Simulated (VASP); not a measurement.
# NbMoW (Fmm2) in VASP: notebook, part 2 of 2

VASP 6.6.1. The steps go on from the part before.

**4. Single point, LDA**

This run uses another cell than the first one, of 17.55 Å³/atom.

Contents of INCAR:

```
SYSTEM = NbMoW
PREC = Accurate
ENCUT = 500
EDIFF = 1E-6
ISMEAR = -1
SIGMA = 0.05
LREAL = .FALSE.
LASPH = .TRUE.
NELM = 120
ALGO = Normal
ISIF = 2
LWAVE = .FALSE.
LCHARG = .FALSE.
NBANDS = 28
GGA_COMPAT = .FALSE.
```

Contents of KPOINTS:

```
Automatic mesh
0
G
  10 10 10
  0 0 0
```

Contents of POSCAR:

```
NbMoW
1.0
    0.0000000000      2.3177451634      6.9416984285
    1.6357477317      0.0000000000      6.9416984285
    1.6357477317      2.3177451634      0.0000000000
W Mo Nb
1 1 1
Direct
    0.6630704200      0.6630704200      0.3369295800
    0.0032510500      0.0032510500      0.9967489500
    0.3336775400      0.3336775400      0.6663224600
```

Potentials or basis: VASP PAW LDA potentials, release 64 (W_sv, Mo_sv, Nb_sv).

Started as:

```sh
$ cat potpaw_LDA.64/W_sv/POTCAR potpaw_LDA.64/Mo_sv/POTCAR potpaw_LDA.64/Nb_sv/POTCAR > POTCAR
$ mpirun -np 1 vasp_std > vasp.out
```

OUTCAR:

```text
SYSTEM = NbMoW
   PREC = Accurate
   ENCUT = 500
   EDIFF = 1E-6
   ISMEAR = -1
   LREAL = .FALSE.
   LASPH = .TRUE.
   NELM = 120
   ISIF = 2

 ion  position               nearest neighbor table
   1  0.663  0.663  0.337-   2 2.76   2 2.76   3 2.88   3 2.88   2 3.21   2 3.21
   2  0.003  0.003  0.997-   1 2.76   1 2.76   3 2.87   3 2.87   1 3.21   1 3.21
   3  0.334  0.334  0.666-   2 2.87   2 2.87   1 2.88   1 2.88

  LATTYP: Found a face centered orthorhombic cell.
 ALAT       =     3.2714954634
 B/A-ratio  =     1.4169331361
 C/A-ratio  =     4.2437463271

  Lattice vectors:

 A1 = (   0.0000000000,   2.3177451634,   6.9416984285)
 A2 = (   1.6357477317,   0.0000000000,   6.9416984285)
 A3 = (   1.6357477317,   2.3177451634,   0.0000000000)

Analysis of symmetry for initial positions (statically):
=====================================================================
 Subroutine PRICEL returns:
 Original cell was already a primitive cell.

 Routine SETGRP: Setting up the symmetry group for a
 face centered orthorhombic supercell.

 Subroutine GETGRP returns: Found  4 space group operations
 (whereof  4 operations were pure point group operations)
 out of a pool of  8 trial point group operations.

The static configuration has the point symmetry C_2v.

Analysis of symmetry for dynamics (positions and initial velocities):
=====================================================================
 Subroutine PRICEL returns:
 Original cell was already a primitive cell.

 Routine SETGRP: Setting up the symmetry group for a
 face centered orthorhombic supercell.

 Subroutine GETGRP returns: Found  4 space group operations
 (whereof  4 operations were pure point group operations)
 out of a pool of  8 trial point group operations.

The dynamic configuration has the point symmetry C_2v.

 Subroutine INISYM returns: Found  4 space group operations
 (whereof  4 operations are pure point group operations),
 and found     1 'primitive' translations

----------------------------------------------------------------------------------------

                                     Primitive cell

  volume of cell :      52.6354

  direct lattice vectors                    reciprocal lattice vectors
     0.000000000  2.317745163  6.941698428    -0.305670606  0.215726909  0.072028482
     1.635747732  0.000000000  6.941698428     0.305670606 -0.215726909  0.072028482
     1.635747732  2.317745163  0.000000000     0.305670606  0.215726909 -0.072028482

  length of vectors
     7.318409644  7.131819383  2.836831557     0.380999633  0.380999633  0.380999633

  position of ions in fractional coordinates (direct lattice)
     0.663070420  0.663070420  0.336929580
     0.003251050  0.003251050  0.996748950
     0.333677540  0.333677540  0.666322460

  ion indices of the primitive-cell ions
   primitive index   ion index
                 1           1
                 2           2
                 3           3

----------------------------------------------------------------------------------------

 KPOINTS: Automatic mesh

Automatic generation of k-mesh.
 Grid dimensions read from file:
 generate k-points for:   10   10   10

 Generating k-lattice:

  Cartesian coordinates                     Fractional coordinates (reciprocal lattice)
    -0.030567061  0.021572691  0.007202848     0.100000000  0.000000000  0.000000000
     0.030567061 -0.021572691  0.007202848     0.000000000  0.100000000 -0.000000000
     0.030567061  0.021572691 -0.007202848     0.000000000 -0.000000000  0.100000000

  Length of vectors
     0.038099963  0.038099963  0.038099963

  Shift w.r.t. Gamma in fractional coordinates (k-lattice)
     0.000000000  0.000000000  0.000000000

 Subroutine IBZKPT returns following result:
 ===========================================

 Found    171 irreducible k-points:

 Following reciprocal coordinates:
            Coordinates               Weight
  0.000000  0.000000  0.000000      1.000000
  0.100000 -0.000000 -0.000000      8.000000
  0.200000 -0.000000 -0.000000      8.000000
  0.300000 -0.000000 -0.000000      8.000000
  0.400000  0.000000 -0.000000      8.000000
  0.500000  0.000000  0.000000      4.000000
[... 16 lines left out ...]
  0.300000  0.300000  0.000000      2.000000
  0.400000  0.300000  0.000000      8.000000
 [... further k-points ...]
   k-points           NKPTS =    171   k-points in BZ     NKDIM =    171   number of bands    NBANDS=     28
   number of dos      NEDOS =    301   number of ions     NIONS =      3
   total plane-waves  NPLWV =  69984
   dimension x,y,z NGX =    54 NGY =   54 NGZ =   24
   dimension x,y,z NGXF=   108 NGYF=  108 NGZF=   48
   ions per type =               1   1   1
   NGX,Y,Z   is equivalent  to a cutoff of  12.27, 12.59, 14.06 a.u.
   NGXF,Y,Z  is equivalent  to a cutoff of  24.53, 25.18, 28.13 a.u.
 SYSTEM =  NbMoW
   PREC   = accura    normal or accurate (medium, high low for compatibility)
   ISTART =      0    job   : 0-new  1-cont  2-samecut
   ICHARG =      2    charge: 1-file 2-atom 10-const
   ISPIN  =      1    spin polarized calculation?
   LNONCOLLINEAR =      F non collinear calculations
   LSORBIT =      F    spin-orbit coupling
   LASPH  =      T    aspherical Exc in radial PAW
   ENCUT  =  500.0 eV  36.75 Ry    6.06 a.u.  13.34 13.00  5.17*2*pi/ulx,y,z
   NELM   =    120;   NELMIN=  2; NELMDL= -5     # of ELM steps
   EDIFF  = 0.1E-05   stopping-criterion for ELM
   LREAL  =      F    real-space projection
   EDIFFG = 0.1E-04   stopping-criterion for IOM
   NSW    =      0    number of steps for IOM
   IBRION =     -1    ionic relax: 0-MD 1-quasi-New 2-CG
   NFREE  =      0    steps in history (QN), initial steepest desc. (CG)
   ISIF   =      2    stress and relaxation
   ISYM   =      2    0-nonsym 1-usesym 2-fastsym
   POTIM  = 0.5000    time-step for ionic-motion
   TEBEG  =    0.0;   TEEND  =   0.0 temperature during run
   PSTRESS=    0.0 pullay stress
   NELECT =      41.0000    total number of electrons
   NUPDOWN=      -1.0000    fix difference up-down
   EMIN   =  10.00;   EMAX   =-10.00  energy-range for DOS
   EFERMI =   0.00;   METHOD = LEGACY
   ISMEAR =    -1;   SIGMA  =   0.05  broadening in eV -4-tet -1-fermi 0-gaus
   EFERMI_NEDOS =   21; number of points for ismear=-14 and -15
   IALGO  =     38    algorithm
   IMIX   =      4    mixing-type and parameters
     AMIX     =   0.40;   BMIX     =  1.00
     AMIX_MAG =   1.60;   BMIX_MAG =  1.00
  volume/ion in A,a.u.               =      17.55       118.40
  Fermi-wavevector in a.u.,A,eV,Ry     =   1.506296  2.846486 30.870617  2.268926
  Thomas-Fermi vector in A             =   2.617032
   LORBIT       =      0    0 simple, 1 ext, 2 COOP (PROOUT), +10 PAW based schemes
   GGA     = CA    functional components
   LHFCALC =     F    Hartree Fock is set to
   AEXX    =    0.0000 exact exchange contribution
   IVDW    =     0    specifies the selected vdW correction
   LEPSILON=     F    determine dielectric tensor
   LRPA    =     F    only Hartree local field effects (RPA)
 non-spin polarized calculation
  energy-cutoff  :      500.00
  volume of cell :       52.64
 maximum number of plane-waves:      1355
 NGX is ok and might be reduce to    54
   NGX = 27   NGY = 25   NGZ = 11

 number of electron      41.0000000 magnetization

 Free energy of the ion-electron system (eV)
  ---------------------------------------------------
  ext. energy  EPLUGINS =         0.00000000
  ---------------------------------------------------
  free energy    TOTEN  =       -37.32993914 eV

  energy without entropy =      -37.31695524  energy(sigma->0) =      -37.32344719

 E-fermi :  10.4421     XC(G=0): -13.0275

 val. band max:       10.4374551549   @ k =   0.5000   0.4000   0.1000
 cond. band min:      10.4479556642   @ k =  -0.4000   0.2000   0.4000
 fundamental gap:      0.0105005093
 Fermi energy:        10.4420723884

 k-point     1 :       0.0000    0.0000    0.0000
  band No.  band energies     occupation
      1     -62.9350      2.00000
      2     -50.0037      2.00000
      3     -43.7095      2.00000
      4     -27.4172      2.00000
      5     -27.1019      2.00000
      6     -26.9293      2.00000
[... 20 lines left out ...]
     27      13.3987      0.00000
[... 691 lines left out ...]
      6     -26.9616      2.00000
[... 20 lines left out ...]
     27      13.1259      0.00000
     28      13.3585      0.00000

 [... further k-points ...]

------------------------ aborting loop because EDIFF is reached ----------------------------------------

  FORCE on cell =-STRESS in cart. coord.  units (eV):
  Direction    XX          YY          ZZ          XY          YZ          ZX
  --------------------------------------------------------------------------------------
  -------------------------------------------------------------------------------------
  Total       -7.4749236     -7.3703365     -7.4933642      0.0000000      0.0000000      0.0000000
  in kB     -227.5304837   -224.3469386   -228.0918001      0.0000000      0.0000000      0.0000000
  external PRESSURE =    -226.6564075 kB  Pullay stress =       0.0000000 kB

 VOLUME and BASIS-vectors are now :
 -----------------------------------------------------------------------------
  energy-cutoff  :      500.00
  volume of cell :       52.64
      direct lattice vectors                 reciprocal lattice vectors
     0.000000000  2.317745163  6.941698428    -0.305670606  0.215726909  0.072028482
     1.635747732  0.000000000  6.941698428     0.305670606 -0.215726909  0.072028482
     1.635747732  2.317745163  0.000000000     0.305670606  0.215726909 -0.072028482

 POSITION                                       TOTAL-FORCE (eV/Angst)
 -----------------------------------------------------------------------------------
      1.63575      2.31775      9.20567         0.000000      0.000000      0.025084
      1.63575      2.31775      0.04514         0.000000      0.000000      0.044731
      1.63575      2.31775      4.63258         0.000000      0.000000     -0.069815
 -----------------------------------------------------------------------------------
    total drift:                               -0.000005     -0.000003      0.000260

  FREE ENERGIE OF THE ION-ELECTRON SYSTEM (eV)
  ---------------------------------------------------
  free  energy   TOTEN  =       -37.3299391401 eV

  energy  without entropy=      -37.3169552364  energy(sigma->0) =      -37.32344719
```

stdout:

```text
POSCAR found type information on POSCAR W MoNb
 POSCAR found :  3 types and       3 ions
 scaLAPACK will be used
 LDA part: xc-table for (Slater(with rela. corr.)+CA(PZ))
 , standard interpolation
 POSCAR, INCAR and KPOINTS ok, starting setup
 FFT: planning ... GRIDC
 FFT: planning ... GRID_SOFT
 FFT: planning ... GRID
 WAVECAR not read
 entering main loop
```

It took 10 min on 1 thread of Intel Xeon 8259CL, shared host; peak memory 0.4 GiB.

What came out:

```yaml
Free_energy: -37.3299 eV
Pressure: -22.7 GPa
Largest_force: 0.070 eV/Å
Band_gap_on_the_k_mesh: zero (an odd number of electrons rules out a gap without spin polarisation)
```

Forces on the atoms (eV/Å):
```
W    0.000  0.000  0.025
Mo   0.000  0.000  0.045
Nb   0.000  0.000 -0.070
```

Stress tensor (GPa, compression positive):
```
-22.75   0.00   0.00
  0.00 -22.43   0.00
  0.00   0.00 -22.81
```

Levels at points of the mesh, in eV from the Fermi level:
| k point | band 17 | band 18 | band 19 | band 20 | band 21 | band 22 | band 23 | band 24 | band 25 | band 26 |
| --- | --- | --- | --- | --- | --- | --- | --- | --- | --- | --- |
| (0.00, 0.00, 0.00) | -1.69 | -0.60 | -0.59 | -0.50 | -0.32 | -0.10 | 1.71 | 1.88 | 2.22 | 2.61 |
| (0.50, 0.00, 0.00) | -2.35 | -1.88 | -0.59 | -0.36 | 1.60 | 1.69 | 2.10 | 2.47 | 2.96 | 3.25 |
| (0.50, 0.50, 0.00) | -1.22 | -0.80 | -0.66 | -0.53 | 0.02 | 1.15 | 1.36 | 1.67 | 1.86 | 1.93 |
| (0.50, 0.00, 0.50) | -3.22 | -2.47 | 1.58 | 1.66 | 1.73 | 1.99 | 2.18 | 2.68 | 3.08 | 3.98 |
| (0.00, 0.50, 0.50) | -1.75 | -1.22 | -1.03 | -0.81 | 0.83 | 1.21 | 3.97 | 4.73 | 4.78 | 5.27 |

Caveat: the cell stands under tension; spin-orbit coupling is left out, which moves the levels of the heavy elements.

**5. Overview**

| cell | gap on the mesh (eV) | pressure (GPa) | largest force (eV/Å) |
| --- | --- | --- | --- |
| a = 7.225, b = 7.041, c = 2.801 Å, angles 82.4, 75.0, 22.6°, 3 atoms | none | -15.4 | 0.12 |
| a = 7.272, b = 7.087, c = 2.819 Å, angles 82.4, 75.0, 22.6°, 3 atoms | none | -19.2 | 0.07 |
| a = 7.318, b = 7.132, c = 2.837 Å, angles 82.4, 75.0, 22.6°, 3 atoms | none | -22.7 | 0.07 |

Alike in all rows: task single point; level LDA; potentials or basis VASP PAW LDA potentials, release 64 (W_sv, Mo_sv, Nb_sv); no spin polarisation; k mesh 10 × 10 × 10; cutoff (eV) 500; smearing fermi-dirac 0.05 eV.

Caveats: the cell stands under tension; spin-orbit coupling is left out, which moves the levels of the heavy elements.

Absolute energies hang on the potentials; compare differences alone.
